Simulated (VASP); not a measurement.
# A VASP study of TaS2 (AM05): structure first, properties next, part 2 of 5

What structure does TaS2 take at this level, and what are its properties? The start is a computed cell from the Materials Project.

VASP 6.6.1; AM05; plane waves and PAW (Ta_pv, S).

Still holding for the runs below: This run has no spin polarisation. Its electron count is odd, so without a moment it is a metal by construction.

So far. Step 2 (Relaxing cell and atoms (AM05)): It ends with a largest force of 0.003 eV/Å and a pressure of -0.02 GPa. The relaxed cell has a = 3.295, c = 20.821 Å (conventional setting).

## 3. Second relaxation

The basis stayed that of the start cell while the cell moved. A rerun from the cell reached resets it; the error of the finite cutoff stays.

INCAR reads:

```
SYSTEM = TaS2
PREC = Accurate
ENCUT = 400
EDIFF = 1E-06
NELM = 100
ISMEAR = 0
SIGMA = 0.05
LREAL = .FALSE.
ALGO = Normal
GGA = AM
NBANDS = 17
LASPH = .TRUE.
LORBIT = 11
LWAVE = .FALSE.
LCHARG = .FALSE.
KPAR = 2
IBRION = 2
NSW = 60
ISIF = 3
EDIFFG = -0.01
```

POSCAR reads:

```
TaS2
1.0
   -3.2947148188      0.0000000000      0.0000000000
    1.6473574094     -2.8533067313      0.0000000000
    1.6473574094      0.9511022438      6.9404629869
Ta S
1 2
Direct
    0.6664455594      0.8332227797      0.4996683391
    0.8502713844      0.4251356922      0.2754070766
    0.1492830562      0.5746415281      0.7239245844
```

KPOINTS reads:

```
Automatic mesh
0
Gamma
10 10 10
0 0 0
```

The projector-augmented-wave data sets are Ta_pv and S (PBE family, release 64).

Launch:

```bash
$ mpirun -np 2 vasp_std
```

Log:

```text
[banner, memory and clock lines left out]
running    2 mpi-ranks, on    1 nodes
 distrk:  each k-point on    1 cores,    2 groups
 distr:  one band on    1 cores,    1 groups

 POSCAR found type information on POSCAR TaS
 POSCAR found :  2 types and       3 ions
 [... a notice as in an earlier step ...]

 LDA part: xc-table for (Slater+PW92), standard interpolation
 POSCAR, INCAR and KPOINTS ok, starting setup
 FFT: planning ... GRIDC
 FFT: planning ... GRID_SOFT
 FFT: planning ... GRID
 WAVECAR not read
 entering main loop
       N       E                     dE             d eps       ncg     rms          rms(c)
DAV:   1     0.132895982330E+03    0.13290E+03   -0.10423E+04  3976   0.992E+02
DAV:   2    -0.192180898781E+02   -0.15211E+03   -0.14984E+03  5040   0.266E+02
DAV:   3    -0.252445096442E+02   -0.60264E+01   -0.59920E+01  5445   0.532E+01
DAV:   4    -0.253211291013E+02   -0.76619E-01   -0.76561E-01  5119   0.638E+00
DAV:   5    -0.253228712872E+02   -0.17422E-02   -0.17420E-02  5258   0.918E-01    0.202E+01
DAV:   6    -0.240710752445E+02    0.12518E+01   -0.52294E+00  4692   0.142E+01    0.101E+01
DAV:   7    -0.239405757252E+02    0.13050E+00   -0.75857E-01  4736   0.502E+00    0.381E+00
DAV:   8    -0.239287191032E+02    0.11857E-01   -0.14002E-01  5031   0.239E+00    0.997E-01
DAV:   9    -0.239266537354E+02    0.20654E-02   -0.66582E-03  4932   0.592E-01    0.461E-01
DAV:  10    -0.239265756571E+02    0.78078E-04   -0.45736E-03  4799   0.416E-01    0.751E-02
DAV:  11    -0.239266883946E+02   -0.11274E-03   -0.38948E-04  4267   0.127E-01    0.410E-02
DAV:  12    -0.239267790449E+02   -0.90650E-04   -0.16530E-04  4507   0.871E-02    0.215E-02
DAV:  13    -0.239267755484E+02    0.34964E-05   -0.40192E-05  4903   0.439E-02    0.668E-03
DAV:  14    -0.239267780771E+02   -0.25286E-05   -0.64366E-06  4124   0.158E-02    0.569E-03
DAV:  15    -0.239267781303E+02   -0.53242E-07   -0.41551E-07  3318   0.446E-03
   1 F= -.23926778E+02 E0= -.23924652E+02  d E =-.239268E+02
 curvature:   0.00 expect dE= 0.000E+00 dE for cont linesearch  0.000E+00
 trial: gam= 0.00000 g(F)=  0.441E-06 g(S)=  0.110E-04 ort = 0.000E+00 (trialstep = 0.100E+01)
 search vector abs. value=  0.114E-04
 reached required accuracy - stopping structural energy minimisation
```

Elapsed: 20 s, on 2 MPI ranks of Intel Xeon 6975P-C (Granite Rapids), shared host; peak memory 0.44 GiB; 34 s of CPU time.

From OUTCAR (step 3):

```text
  LATTYP: Found a trigonal (rhomboedric) cell.
 ALAT       =     7.1964163571
 COS(alpha) =     0.8951971486

The static configuration has the point symmetry C_3v.

 Found    116 irreducible k-points:

   ENCUT  =  400.0 eV  29.40 Ry    5.42 a.u.   5.37  5.37 11.74*2*pi/ulx,y,z

   NELECT =      23.0000    total number of electrons

 E-fermi :   3.4068

 k-point     1 :       0.0000    0.0000    0.0000
  band No.  band energies     occupation
    ...
      7       1.0126      2.00000
      8       1.0126      2.00000
      9       2.1898      2.00000
     10       2.1898      2.00000
     11       2.3751      2.00000
     12       4.1510      0.00000
     13       6.7922      0.00000
     14       6.7922      0.00000
     15       6.9267      0.00000
     16       6.9267      0.00000
    ...

 k-point     2 :       0.1000   -0.0000   -0.0000
  band No.  band energies     occupation
    ...
      7       0.5821      2.00000
      8       1.1452      2.00000
      9       1.5320      2.00000
     10       1.9578      2.00000
     11       2.6316      2.00000
     12       4.1124      0.00000
     13       6.5798      0.00000
     14       6.7865      0.00000
     15       6.8235      0.00000
     16       7.1043      0.00000
    ...

  Total        0.0058593      0.0058593      0.0248101      0.0000000      0.0000000      0.0000000
  in kB        0.1438796      0.1438796      0.6092341      0.0000000      0.0000000      0.0000000
  external PRESSURE =       0.2989978 kB  Pullay stress =       0.0000000 kB

  energy-cutoff  :      400.00
  volume of cell :       65.25
      direct lattice vectors                 reciprocal lattice vectors
    -3.294714819  0.000000000  0.000000000    -0.303516406 -0.175235279  0.096055071
     1.647357409 -2.853306731  0.000000000     0.000000000 -0.350470557  0.048027536
     1.647357409  0.951102244  6.940462987     0.000000000  0.000000000  0.144082607

 POSITION                                       TOTAL-FORCE (eV/Angst)
 -----------------------------------------------------------------------------------
     -0.00000     -1.90220      3.46793        -0.000000      0.000000      0.002468
     -1.64736     -0.95110      1.91145        -0.000000     -0.000000     -0.001317
      1.64736     -0.95110      5.02437         0.000000     -0.000000     -0.001150
 -----------------------------------------------------------------------------------
    total drift:                               -0.000001     -0.000000      0.000124

  FREE ENERGIE OF THE ION-ELECTRON SYSTEM (eV)
  ---------------------------------------------------
  free  energy   TOTEN  =       -23.9267781303 eV

  energy  without entropy=      -23.9225258458  energy(sigma->0) =      -23.92465199

 total charge
# of ion       s       p       d       tot
------------------------------------------
    1        0.303   6.228   2.331   8.862
    2        1.344   2.371   0.000   3.716
    3        1.344   2.371   0.000   3.715
--------------------------------------------------
tot          2.992  10.971   2.331  16.293

[... 4 parts as in an earlier step ...]

[... 7 further parts left out ...]
```

CONTCAR:

```
TaS2
   1.00000000000000
    -3.2947148188000002    0.0000000000000000    0.0000000000000000
     1.6473574094000001   -2.8533067313000000    0.0000000000000000
     1.6473574094000001    0.9511022438000000    6.9404629869000001
  Ta              S
     1     2
Direct
     0.6664455594000032    0.8332227797000016    0.4996683390999976
     0.8502713844000027    0.4251356922000014    0.2754070765999970
     0.1492830561999980    0.5746415281000026    0.7239245844000024
```

Little changed from the start: no atom moved by 0.005 Å and no cell edge by 0.1 %.

Numbers from this step:

```yaml
free_energy_toten: -23.93 eV
fermi_energy: 3.407 eV
pressure: 0.02990 GPa
scf_cycles_over_all_ionic_steps: 15
```

It ends with a largest force of 0.002 eV/Å and a pressure of 0.03 GPa. The volume moved by under 0.01 %: the run met its threshold at the first step.

## 4. Single point with fields (AM05)

The relaxed cell gets a fresh self-consistent run, on a basis set for its own volume, to fix the density and to check the remaining stress.

Changes to INCAR since step 3:

```diff
@@ -14,7 +14,5 @@
 LWAVE = .FALSE.
-LCHARG = .FALSE.
-KPAR = 2
-IBRION = 2
-NSW = 60
-ISIF = 3
-EDIFFG = -0.01
+LCHARG = .TRUE.
+ISIF = 2
+LELF = .TRUE.
+LVHAR = .TRUE.
```

POSCAR is that of step 3.

KPOINTS is that of step 3.

Launch:

```bash
$ mpirun -np 2 vasp_std
```

Log:

```text
[banner, memory and clock lines left out]
running    2 mpi-ranks, on    1 nodes
 distrk:  each k-point on    2 cores,    1 groups
 distr:  one band on    1 cores,    2 groups

 POSCAR found type information on POSCAR TaS
 POSCAR found :  2 types and       3 ions
 [... a notice as in an earlier step ...]

 LDA part: xc-table for (Slater+PW92), standard interpolation
|                                                                             |
|           W    W    AA    RRRRR   N    N  II  N    N   GGGG   !!!           |
|           W    W   A  A   R    R  NN   N  II  NN   N  G    G  !!!           |
|           W    W  A    A  R    R  N N  N  II  N N  N  G       !!!           |
|           W WW W  AAAAAA  RRRRR   N  N N  II  N  N N  G  GGG   !            |
|           WW  WW  A    A  R   R   N   NN  II  N   NN  G    G                |
|           W    W  A    A  R    R  N    N  II  N    N   GGGG   !!!           |
|                                                                             |
|     The number of bands has been changed from the values supplied in        |
|     The orbitals not found in the WAVECAR file will be initialized with     |
|     random numbers, which is usually adequate. For correlated               |
|     calculations, however, you should redo the groundstate calculation.     |
|     I found NBANDS = 17. Now, NBANDS = 18.                                  |
|                                                                             |

 POSCAR, INCAR and KPOINTS ok, starting setup
 FFT: planning ... GRIDC
 FFT: planning ... GRID_SOFT
 FFT: planning ... GRID
 WAVECAR not read
 entering main loop
       N       E                     dE             d eps       ncg     rms          rms(c)
DAV:   1     0.130949979586E+03    0.13095E+03   -0.10308E+04  4216   0.934E+02
DAV:   2    -0.192495872626E+02   -0.15020E+03   -0.14755E+03  5302   0.256E+02
DAV:   3    -0.252454510095E+02   -0.59959E+01   -0.59464E+01  5572   0.508E+01
DAV:   4    -0.253212574653E+02   -0.75806E-01   -0.75760E-01  5454   0.615E+00
DAV:   5    -0.253228761485E+02   -0.16187E-02   -0.16186E-02  5378   0.864E-01    0.202E+01
DAV:   6    -0.240704452502E+02    0.12524E+01   -0.50271E+00  5080   0.134E+01    0.101E+01
DAV:   7    -0.239403643152E+02    0.13008E+00   -0.69565E-01  4862   0.476E+00    0.384E+00
DAV:   8    -0.239289014950E+02    0.11463E-01   -0.14231E-01  5502   0.229E+00    0.960E-01
DAV:   9    -0.239265404723E+02    0.23610E-02   -0.73657E-03  5184   0.599E-01    0.422E-01
DAV:  10    -0.239265733703E+02   -0.32898E-04   -0.39016E-03  5046   0.368E-01    0.717E-02
DAV:  11    -0.239266832780E+02   -0.10991E-03   -0.27364E-04  4730   0.104E-01    0.423E-02
DAV:  12    -0.239267790443E+02   -0.95766E-04   -0.14150E-04  4374   0.774E-02    0.193E-02
DAV:  13    -0.239267755860E+02    0.34583E-05   -0.28796E-05  5364   0.364E-02    0.596E-03
DAV:  14    -0.239267780927E+02   -0.25067E-05   -0.52273E-06  4382   0.135E-02    0.513E-03
DAV:  15    -0.239267781342E+02   -0.41475E-07   -0.26155E-07  3044   0.346E-03
   1 F= -.23926778E+02 E0= -.23924652E+02  d E =-.425233E-02
```

Elapsed: 22 s, on 2 MPI ranks; peak memory 0.35 GiB.

Parts of OUTCAR (step 4):

```text
The static configuration has the point symmetry C_3v.

 Found    116 irreducible k-points:

   k-points           NKPTS =    116   k-points in BZ     NKDIM =    116   number of bands    NBANDS=     18

   NELECT =      23.0000    total number of electrons

 E-fermi :   3.4068

 k-point     1 :       0.0000    0.0000    0.0000
  band No.  band energies     occupation
    ...
      7       1.0126      2.00000
      8       1.0126      2.00000
      9       2.1897      2.00000
     10       2.1897      2.00000
     11       2.3751      2.00000
     12       4.1510      0.00000
     13       6.7921      0.00000
     14       6.7921      0.00000
     15       6.9267      0.00000
     16       6.9267      0.00000
    ...

 k-point     2 :       0.1000   -0.0000   -0.0000
  band No.  band energies     occupation
    ...
      7       0.5821      2.00000
      8       1.1452      2.00000
      9       1.5320      2.00000
     10       1.9577      2.00000
     11       2.6316      2.00000
     12       4.1124      0.00000
     13       6.5798      0.00000
     14       6.7864      0.00000
     15       6.8235      0.00000
     16       7.1043      0.00000
    ...

  Total        0.0060295      0.0060295      0.0253003      0.0000000      0.0000000      0.0000000
  in kB        0.1480608      0.1480608      0.6212726      0.0000000      0.0000000      0.0000000
  external PRESSURE =       0.3057981 kB  Pullay stress =       0.0000000 kB

 POSITION                                       TOTAL-FORCE (eV/Angst)
 -----------------------------------------------------------------------------------
     -0.00000     -1.90220      3.46793         0.000000      0.000000      0.002465
     -1.64736     -0.95110      1.91145        -0.000000     -0.000000     -0.001303
      1.64736     -0.95110      5.02437        -0.000000     -0.000000     -0.001162
 -----------------------------------------------------------------------------------
    total drift:                               -0.000001     -0.000000      0.000121

  FREE ENERGIE OF THE ION-ELECTRON SYSTEM (eV)
  ---------------------------------------------------
  free  energy   TOTEN  =       -23.9267781342 eV

  energy  without entropy=      -23.9225258054  energy(sigma->0) =      -23.92465197

[... 9 parts as in an earlier step ...]

[... 4 further parts left out ...]
```

This step gave:

| Quantity | Value |
| --- | --- |
| SCF cycles | 15 |
| bands | 18 |
| pressure | 0.03058 GPa |

Valence electrons inside each PAW sphere by angular momentum. Sphere charges, by row:

| atom | s (e) | p (e) | d (e) | tot (e) |
| --- | --- | --- | --- | --- |
| Ta1 | 0.303 | 6.228 | 2.331 | 8.862 |
| S2 | 1.344 | 2.371 | 0 | 3.716 |
| S3 | 1.344 | 2.371 | 0 | 3.715 |

Electrostatic potential energy in the ac plane of the cell as run, not the conventional one, at fractional y = 0.425, with atoms of S within 0.2 Å of it. With pseudopotentials it is smooth inside the atoms' cores, unlike the true potential.

Ten even steps from '_' (-76 eV) to '@' (6 eV), each cell a mean:
```
@@@@@@@@@@@@@@@@@@@@@@@@@@@@@@@@@@
@@@@@@@@@@@@@@@@@@@@@@@@@@@@@@@@@@
@@@@@@@@@@@@@@@@@@@@@@@@@@@@@@@@@@
@@@@%%%%@@@@@@@@@@@@@@@@@@@@@@@@@@
**++++++##%%@@@@@@@@@@@@@@@@@@@@%%
--....::++##%%@@@@@@@@@@@@@@@@%%++
______..==##%%@@@@@@@@@@@@@@%%**::
......==**%%@@@@@@@@@@@@@@@@%%**--
++++**##%%@@@@@@@@@@@@@@@@@@%%%%**
%%%%%%@@@@@@@@@@@@@@@@@@@@@@@@%%%%
@@@@@@@@@@@@@@%%%%%%%%@@@@@@@@@@@@
@@@@@@@@@@%%%%%%%%%%%%%%@@@@@@@@@@
@@@@@@@@@@%%%%%%%%%%%%@@@@@@@@@@@@
%%@@@@@@@@%%%%%%%%%%%%@@@@@@@@%%%%
**%%%%@@@@@@@@@@@@@@@@%%%%##**++++
--++%%%%@@@@@@@@@@@@%%%%++--..__..
__==##@@@@@@@@@@@@@@%%++..________
..++%%@@@@@@@@@@@@@@##==__________
++%%@@@@@@@@@@@@@@@@%%++::____..::
%%@@@@@@@@@@@@@@@@@@%%##**++++**##
@@@@@@@@@@@@@@@@@@@@@@@@@@@@@@@@@@
@@@@@@@@@@@@@@@@@@@@@@@@@@@@@@@@@@
@@@@@@@@@@@@@@@@@@@@@@@@@@@@@@@@@@
@@@@@@@@@@@@@@@@@@@@@@@@@@@@@@@@@@
```
Columns run along a (3.3 Å; values clipped at the 3rd and 97th percentile), rows up along c (7.2 Å). Atoms in or near the plane, at fractional coordinates: S at (0.85, 0.28).

Valence density in the ac plane of the cell as run, not the conventional one, at fractional y = 0.425, with atoms of S within 0.2 Å of it. It is the smooth field of the valence electrons, not physical close to the nuclei.

Values in e/Å³, 24 rows by 14 columns, each cell a mean:
```
0.0 0.0 0.0 0.0 0.0 0.0 0.0 0.0 0.0 0.0 0.0 0.0 0.0 0.0
0.1 0.1 0.1 0.1 0.1 0.0 0.0 0.0 0.0 0.0 0.0 0.0 0.0 0.0
0.2 0.2 0.2 0.2 0.2 0.1 0.1 0.0 0.0 0.0 0.0 0.0 0.1 0.1
0.4 0.5 0.5 0.4 0.3 0.2 0.1 0.1 0.0 0.0 0.0 0.1 0.1 0.2
0.8 1.0 1.0 0.8 0.6 0.3 0.2 0.1 0.1 0.1 0.1 0.2 0.3 0.6
1.1 1.1 1.1 1.0 0.7 0.4 0.2 0.1 0.1 0.1 0.2 0.3 0.6 0.9
1.1 1.0 1.0 1.0 0.7 0.4 0.2 0.1 0.1 0.1 0.3 0.5 0.8 1.1
1.1 1.1 1.1 0.9 0.6 0.4 0.2 0.1 0.1 0.2 0.3 0.6 0.9 1.1
1.0 1.0 0.9 0.7 0.4 0.3 0.2 0.2 0.2 0.2 0.3 0.5 0.7 0.9
0.7 0.6 0.5 0.4 0.3 0.2 0.2 0.2 0.2 0.2 0.3 0.4 0.5 0.6
0.3 0.3 0.3 0.3 0.2 0.2 0.2 0.2 0.2 0.2 0.3 0.3 0.3 0.3
0.2 0.2 0.2 0.2 0.2 0.3 0.3 0.3 0.3 0.2 0.2 0.2 0.2 0.3
0.3 0.3 0.3 0.3 0.3 0.3 0.3 0.3 0.3 0.3 0.3 0.3 0.3 0.3
0.5 0.4 0.4 0.3 0.3 0.3 0.3 0.3 0.3 0.3 0.4 0.5 0.5 0.5
0.9 0.7 0.5 0.4 0.3 0.2 0.2 0.3 0.4 0.5 0.7 0.9 1.0 1.0
1.1 0.9 0.6 0.4 0.2 0.2 0.2 0.3 0.5 0.8 1.1 1.1 1.0 1.0
1.1 1.0 0.6 0.3 0.2 0.2 0.2 0.3 0.6 1.0 1.0 0.5 0.2 0.5
1.1 0.8 0.5 0.3 0.1 0.1 0.2 0.4 0.7 1.0 0.9 0.4 0.2 0.7
0.9 0.5 0.3 0.1 0.1 0.1 0.2 0.3 0.6 1.0 1.1 1.0 1.0 1.1
0.5 0.3 0.2 0.1 0.1 0.1 0.1 0.2 0.4 0.7 1.0 1.0 1.0 0.8
0.2 0.1 0.1 0.0 0.0 0.0 0.1 0.1 0.2 0.3 0.4 0.5 0.4 0.3
0.1 0.0 0.0 0.0 0.0 0.0 0.0 0.1 0.1 0.2 0.2 0.2 0.2 0.1
0.0 0.0 0.0 0.0 0.0 0.0 0.0 0.0 0.0 0.1 0.1 0.1 0.0 0.0
0.0 0.0 0.0 0.0 0.0 0.0 0.0 0.0 0.0 0.0 0.0 0.0 0.0 0.0
```
Columns run along a (3.3 Å), rows up along c (7.2 Å). Atoms in or near the plane, at fractional coordinates: S at (0.85, 0.28).

ELF in the ac plane of the cell as run, not the conventional one, at fractional y = 0.425, with atoms of S within 0.2 Å of it. It is the smooth field of the valence electrons, not physical close to the nuclei.

Ten even steps from '0' (0.01) to '9' (0.93), each cell a mean:
```
01122100000000000
45666532000000002
88998875200000246
99999986310002478
99999986310014789
88888886310136888
77788875311247888
77788875211357888
88888753212357888
77776532112356777
44443221111233444
22222111111222222
33332111111233333
66653211112456666
88875211135788877
88886311357888666
78885212578885325
89874212689886446
99862113689999899
98731003689999999
87410002689999999
63100001468899987
10000000123555542
00000000000111000
```
Columns run along a (3.3 Å), rows up along c (7.2 Å). Atoms in or near the plane, at fractional coordinates: S at (0.85, 0.28).

In this run the pressure is 0.03 GPa, small enough to go on.

[end of part 2 of 5]

[Lines on the potential files, build, host, timing and source positions are cut from VASP's logs without a mark.]

[Logs are printed without paths, hosts, clocks, repeated set-up lines and the standing remarks that a program may print on its own settings, such as how far it seeks lower states.]

[Hosts, paths, dates, database ids (printed as entryN), source tags and the programs' standing remarks are cut or masked in the printed files.]

[A measured line is paired with the nearest computed mode of its activity, which favours agreement.]

[In band tables of VASP the shares of atoms and orbitals are scaled to a sum of 1 inside the atoms' spheres.]
